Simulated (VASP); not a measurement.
# B16N15 (a cell with a defect) in VASP: notebook, part 2 of 2

VASP 6.6.1. Earlier steps stand in the parts before.

## 3. Single point, PBE

File INCAR:

```
  PREC = Accurate
  ENCUT = 520
  EDIFF = 1E-6
  ISMEAR = -1
  SIGMA = 0.01
  LREAL = Auto
  LASPH = T
  NELM = 120
  ALGO = Normal
  ISIF = 2
  LWAVE = F
  LCHARG = F
  GGA = PE
  NELECT = 120.0
  NBANDS = 82
  GGA_COMPAT = F
```

File KPOINTS:

```
Automatic mesh
0
Gamma
  1 1 1
  0.25 0.25 0.25
```

File POSCAR:

```
B16N15
1.0
   -3.6241103800      3.6241103800     -3.6241103800
    3.6241103800      3.6241103800      3.6241103800
    3.6241103800     -3.6241103800     -3.6241103800
B N
16 15
Direct
    0.0109120573      0.0047926244     -0.0394757568
   -0.0021907445      0.2533005079      0.7523651915
   -0.0024821264      0.5018937917      0.5038403383
    0.0092847614      0.7073188262      0.2542520518
    0.2535131118      0.0042455936      0.7416167606
    0.2762193739      0.2968691312      0.5463139343
    0.2536077557      0.4921679565      0.2547194768
    0.2485516183      0.7464883009     -0.0033755870
    0.4753565205     -0.0139946069      0.4897062490
    0.4739267903      0.2391133021      0.2365535014
    0.5047027569      0.5078665678      0.0118760180
    0.5050668462      0.7618117857      0.7586510100
    0.6956246460      0.0065003539      0.2569376764
    0.7485994397      0.2436076464     -0.0000408376
    0.7959427825      0.5490261861      0.7995062777
    0.7486089593      0.7492845734      0.4944726601
    0.3791148326      0.1710364572      0.4197501843
    0.0014298681      0.2454065706      0.0081825598
   -0.0053938754      0.4998992332      0.7504156096
    0.0008758011      0.7573573132      0.4954392421
    0.2470468353     -0.0080142427     -0.0189885221
    0.2503061179      0.2586100868      0.7586012046
    0.2504039350      0.5094439204      0.5092095181
    0.2467757342      0.7315093146      0.2424412912
    0.5017413405      0.0053490369      0.7487516150
    0.5014058098      0.4985194463      0.2554929080
    0.5070242921      0.7571728541      0.0076090398
    0.7470658220      0.0040347833      0.5014763099
    0.7471147995      0.2508981252      0.2546390433
    0.7559477259      0.5089967762      0.0070909816
    0.7565670503      0.7571513316      0.7603850907
```

Potentials or basis: VASP PAW PBE potentials, release 64 (B, N).

On the command line:

```sh
$ cat potpaw_PBE.64/B/POTCAR potpaw_PBE.64/N/POTCAR > POTCAR
$ mpirun -np 1 vasp_std > vasp.out
```

OUTCAR:

```text
PREC = Accurate
   ENCUT = 520
   EDIFF = 1E-6
   ISMEAR = -1
   LREAL = Auto
   LASPH = T
   NELM = 120
   ISIF = 2
   GGA = PE
   NELECT = 120.0

 ion  position               nearest neighbor table
   1  0.011  0.005  0.961-  18 1.46  21 1.48  31 1.50
   2  0.998  0.253  0.752-  19 1.56  22 1.56  28 1.57  18 1.62
   3  0.998  0.502  0.504-  19 1.56  23 1.56  29 1.57  20 1.62
   4  0.009  0.707  0.254-  20 1.46  24 1.48  30 1.49
   5  0.254  0.004  0.742-  25 1.54  21 1.54  20 1.56  22 1.57
   6  0.276  0.297  0.546-  17 1.39  23 1.48  22 1.48
   7  0.254  0.492  0.255-  26 1.54  24 1.54  18 1.56  23 1.57
   8  0.249  0.746  0.997-  19 1.56  27 1.58  21 1.58  24 1.58
   9  0.475  0.986  0.490-  24 1.53  25 1.54  17 1.59  28 1.65
  10  0.474  0.239  0.237-  21 1.53  26 1.54  17 1.57  29 1.66
  11  0.505  0.508  0.012-  26 1.56  27 1.57  22 1.58  30 1.59
  12  0.505  0.762  0.759-  25 1.56  27 1.57  23 1.58  31 1.59
  13  0.696  0.007  0.257-  29 1.46  28 1.47  27 1.48
  14  0.749  0.244  1.000-  25 1.54  18 1.57  29 1.59  30 1.64
  15  0.796  0.549  0.800-  19 1.48  31 1.49  30 1.49
  16  0.749  0.749  0.494-  26 1.54  20 1.57  28 1.59  31 1.64
  17  0.379  0.171  0.420-   6 1.39  10 1.57   9 1.59
  18  0.001  0.245  0.008-   1 1.46   7 1.56  14 1.57   2 1.62
  19  0.995  0.500  0.750-  15 1.48   3 1.56   2 1.56   8 1.56
  20  0.001  0.757  0.495-   4 1.46   5 1.56  16 1.57   3 1.62
  21  0.247  0.992  0.981-   1 1.48  10 1.53   5 1.54   8 1.58
  22  0.250  0.259  0.759-   6 1.48   2 1.56   5 1.57  11 1.58
  23  0.250  0.509  0.509-   6 1.48   3 1.56   7 1.57  12 1.58
  24  0.247  0.732  0.242-   4 1.48   9 1.53   7 1.54   8 1.58
  25  0.502  0.005  0.749-   9 1.54   5 1.54  14 1.54  12 1.56
  26  0.501  0.499  0.255-  10 1.54   7 1.54  16 1.54  11 1.56
  27  0.507  0.757  0.008-  13 1.48  12 1.57  11 1.57   8 1.58
  28  0.747  0.004  0.501-  13 1.47   2 1.57  16 1.59   9 1.65
  29  0.747  0.251  0.255-  13 1.46   3 1.57  14 1.59  10 1.66
  30  0.756  0.509  0.007-  15 1.49   4 1.49  11 1.59  14 1.64
  31  0.757  0.757  0.760-  15 1.49   1 1.50  12 1.59  16 1.64

  LATTYP: Found a body centered cubic cell.
 ALAT       =     7.2482207600

  Lattice vectors:

 A1 = (  -3.6241103800,   3.6241103800,  -3.6241103800)
 A2 = (   3.6241103800,   3.6241103800,   3.6241103800)
 A3 = (   3.6241103800,  -3.6241103800,  -3.6241103800)

Analysis of symmetry for initial positions (statically):
=====================================================================
 Subroutine PRICEL returns:
 Original cell was already a primitive cell.

 Routine SETGRP: Setting up the symmetry group for a
 body centered cubic supercell.

 Subroutine GETGRP returns: Found  1 space group operations
 (whereof  1 operations were pure point group operations)
 out of a pool of 48 trial point group operations.

The static configuration has the point symmetry C_1 .

Analysis of symmetry for dynamics (positions and initial velocities):
=====================================================================
 Subroutine PRICEL returns:
 Original cell was already a primitive cell.

 Routine SETGRP: Setting up the symmetry group for a
 body centered cubic supercell.

 Subroutine GETGRP returns: Found  1 space group operations
 (whereof  1 operations were pure point group operations)
[... 110 lines left out ...]
 Subroutine IBZKPT returns following result:
 ===========================================

 Found      1 irreducible k-points:

 Following reciprocal coordinates:
            Coordinates               Weight
  0.250000  0.250000  0.250000      2.000000
   k-points           NKPTS =      1   k-points in BZ     NKDIM =      1   number of bands    NBANDS=     82
   number of dos      NEDOS =    301   number of ions     NIONS =     31
   total plane-waves  NPLWV = 110592
   dimension x,y,z NGX =    48 NGY =   48 NGZ =   48
   dimension x,y,z NGXF=    96 NGYF=   96 NGZF=   96
   ions per type =              16  15
   NGX,Y,Z   is equivalent  to a cutoff of  12.71, 12.71, 12.71 a.u.
   NGXF,Y,Z  is equivalent  to a cutoff of  25.42, 25.42, 25.42 a.u.
 SYSTEM =  unknown system
   PREC   = accura    normal or accurate (medium, high low for compatibility)
   ISTART =      0    job   : 0-new  1-cont  2-samecut
   ICHARG =      2    charge: 1-file 2-atom 10-const
   ISPIN  =      1    spin polarized calculation?
   LNONCOLLINEAR =      F non collinear calculations
   LSORBIT =      F    spin-orbit coupling
   LASPH  =      T    aspherical Exc in radial PAW
   ENCUT  =  520.0 eV  38.22 Ry    6.18 a.u.  11.67 11.67 11.67*2*pi/ulx,y,z
   NELM   =    120;   NELMIN=  2; NELMDL= -5     # of ELM steps
   EDIFF  = 0.1E-05   stopping-criterion for ELM
   LREAL  =      T    real-space projection
   EDIFFG = 0.1E-04   stopping-criterion for IOM
   NSW    =      0    number of steps for IOM
   IBRION =     -1    ionic relax: 0-MD 1-quasi-New 2-CG
   NFREE  =      0    steps in history (QN), initial steepest desc. (CG)
   ISIF   =      2    stress and relaxation
   ISYM   =      2    0-nonsym 1-usesym 2-fastsym
   POTIM  = 0.5000    time-step for ionic-motion
   TEBEG  =    0.0;   TEEND  =   0.0 temperature during run
   PSTRESS=    0.0 pullay stress
   NELECT =     120.0000    total number of electrons
   NUPDOWN=      -1.0000    fix difference up-down
   EMIN   =  10.00;   EMAX   =-10.00  energy-range for DOS
   EFERMI =   0.00;   METHOD = LEGACY
   ISMEAR =    -1;   SIGMA  =   0.01  broadening in eV -4-tet -1-fermi 0-gaus
   EFERMI_NEDOS =   21; number of points for ismear=-14 and -15
   IALGO  =     38    algorithm
   IMIX   =      4    mixing-type and parameters
     AMIX     =   0.40;   BMIX     =  1.00
     AMIX_MAG =   1.60;   BMIX_MAG =  1.00
  volume/ion in A,a.u.               =       6.14        41.45
  Fermi-wavevector in a.u.,A,eV,Ry     =   1.403612  2.652443 26.805212  1.970127
  Thomas-Fermi vector in A             =   2.526257
   LORBIT       =      0    0 simple, 1 ext, 2 COOP (PROOUT), +10 PAW based schemes
   GGA     = PE    functional components
   LHFCALC =     F    Hartree Fock is set to
   AEXX    =    0.0000 exact exchange contribution
   IVDW    =     0    specifies the selected vdW correction
   LEPSILON=     F    determine dielectric tensor
   LRPA    =     F    only Hartree local field effects (RPA)
 non-spin polarized calculation
  energy-cutoff  :      520.00
  volume of cell :      190.40
 maximum number of plane-waves:      5072
 NGX is ok and might be reduce to    48
   NGX = 23   NGY = 23   NGZ = 23

 number of electron     120.0000001 magnetization

 Free energy of the ion-electron system (eV)
  ---------------------------------------------------
  ext. energy  EPLUGINS =         0.00000000
  ---------------------------------------------------
  free energy    TOTEN  =      -287.28696069 eV

  energy without entropy =     -287.28696069  energy(sigma->0) =     -287.28696069

 E-fermi :   6.5126     XC(G=0): -12.3714

 val. band max:        6.2641102272   @ k =   0.2500   0.2500   0.2500
 cond. band min:       8.9818979075   @ k =   0.2500   0.2500   0.2500
 fundamental gap:      2.7177876804
 Fermi energy:         6.5126233805

 k-point     1 :       0.2500    0.2500    0.2500
  band No.  band energies     occupation
      1     -12.0107      2.00000
      2     -11.8471      2.00000
      3     -11.6337      2.00000
      4     -11.2742      2.00000
      5      -9.1277      2.00000
      6      -9.1000      2.00000
[... 64 lines left out ...]
     71      14.7995      0.00000
     72      14.9891      0.00000
 [bands above 72 left out]

------------------------ aborting loop because EDIFF is reached ----------------------------------------

  FORCE on cell =-STRESS in cart. coord.  units (eV):
  Direction    XX          YY          ZZ          XY          YZ          ZX
  --------------------------------------------------------------------------------------
  -------------------------------------------------------------------------------------
  Total      -14.8665390    -26.6982339    -27.1529665      3.0899731      0.9159394     -2.9935889
  in kB     -125.0996847   -224.6616144   -228.4881208     26.0016580      7.7074923    -25.1905996
  external PRESSURE =    -192.7498066 kB  Pullay stress =       0.0000000 kB

 VOLUME and BASIS-vectors are now :
 -----------------------------------------------------------------------------
  energy-cutoff  :      520.00
  volume of cell :      190.40
      direct lattice vectors                 reciprocal lattice vectors
    -3.624110380  3.624110380 -3.624110380     0.000000000  0.137964893 -0.137964893
     3.624110380  3.624110380  3.624110380     0.137964893  0.137964893  0.000000000
     3.624110380 -3.624110380 -3.624110380     0.137964893  0.000000000 -0.137964893

 POSITION                                       TOTAL-FORCE (eV/Angst)
 -----------------------------------------------------------------------------------
      3.45887     -3.42413     -3.50322        -0.584611      0.133243      1.124953
      0.02847      1.80751     -5.42484        -0.121298      0.052732      0.127259
      0.02978      3.60806     -3.62217        -0.120395     -0.109098     -0.052378
      3.45119      1.67561      1.60831        -0.463264     -0.926675     -0.142158
      1.78433     -1.75356     -3.59107         0.066669     -0.066626     -0.026863
      2.05474      0.09703     -1.90507        -0.310960      0.418714     -0.475913
[... 23 lines left out ...]
     -0.86928      4.55860     -0.92068        -0.012542     -0.131923      0.079130
      2.75784      2.73016     -2.75360        -0.002214     -0.061615      0.128575
 -----------------------------------------------------------------------------------
    total drift:                               -0.005638     -0.002270     -0.000746

  FREE ENERGIE OF THE ION-ELECTRON SYSTEM (eV)
  ---------------------------------------------------
  free  energy   TOTEN  =      -287.2869606867 eV

  energy  without entropy=     -287.2869606867  energy(sigma->0) =     -287.28696069
```

Run time: 36 s. Hardware: 1 thread of Intel Xeon 6975P-C (Granite Rapids), shared host; peak memory 0.32 GiB.

What came out:

- Free energy: -287.2870 eV
- Largest force: 3.671 eV/Å

Forces on the atoms (eV/Å):
```
B   -0.585  0.133  1.125
B   -0.121  0.053  0.127
B   -0.120 -0.109 -0.052
B   -0.463 -0.927 -0.142
B    0.067 -0.067 -0.027
B   -0.311  0.419 -0.476
B    0.054  0.019  0.054
B    0.104 -0.119  0.102
B    0.521  0.258  0.455
B    0.379 -0.211 -0.243
B    0.014 -0.092  0.083
B    0.015 -0.074  0.110
B    0.035 -0.046  0.035
B   -0.011 -0.214  0.019
B   -0.287 -0.317  0.307
B   -0.006  0.012  0.240
N    0.305  2.426 -2.738
N    0.028 -0.053  0.069
N   -0.022 -0.046  0.046
N    0.028 -0.081  0.026
N    0.352 -0.287  0.004
N   -0.095 -0.083  0.078
N   -0.144 -0.102  0.058
N    0.294 -0.033  0.267
N    0.028 -0.193 -0.062
N    0.031  0.061  0.170
N    0.022 -0.107  0.110
N   -0.047 -0.034  0.000
N   -0.049  0.007  0.047
N   -0.013 -0.132  0.079
N   -0.002 -0.062  0.129
```

Caveat: the k points lie up to 1.23 Å⁻¹ apart; the cell carries a net charge on a neutralising background, which shifts energy and pressure; the cell is charged against a uniform background, so pressure and absolute levels hang on convention.
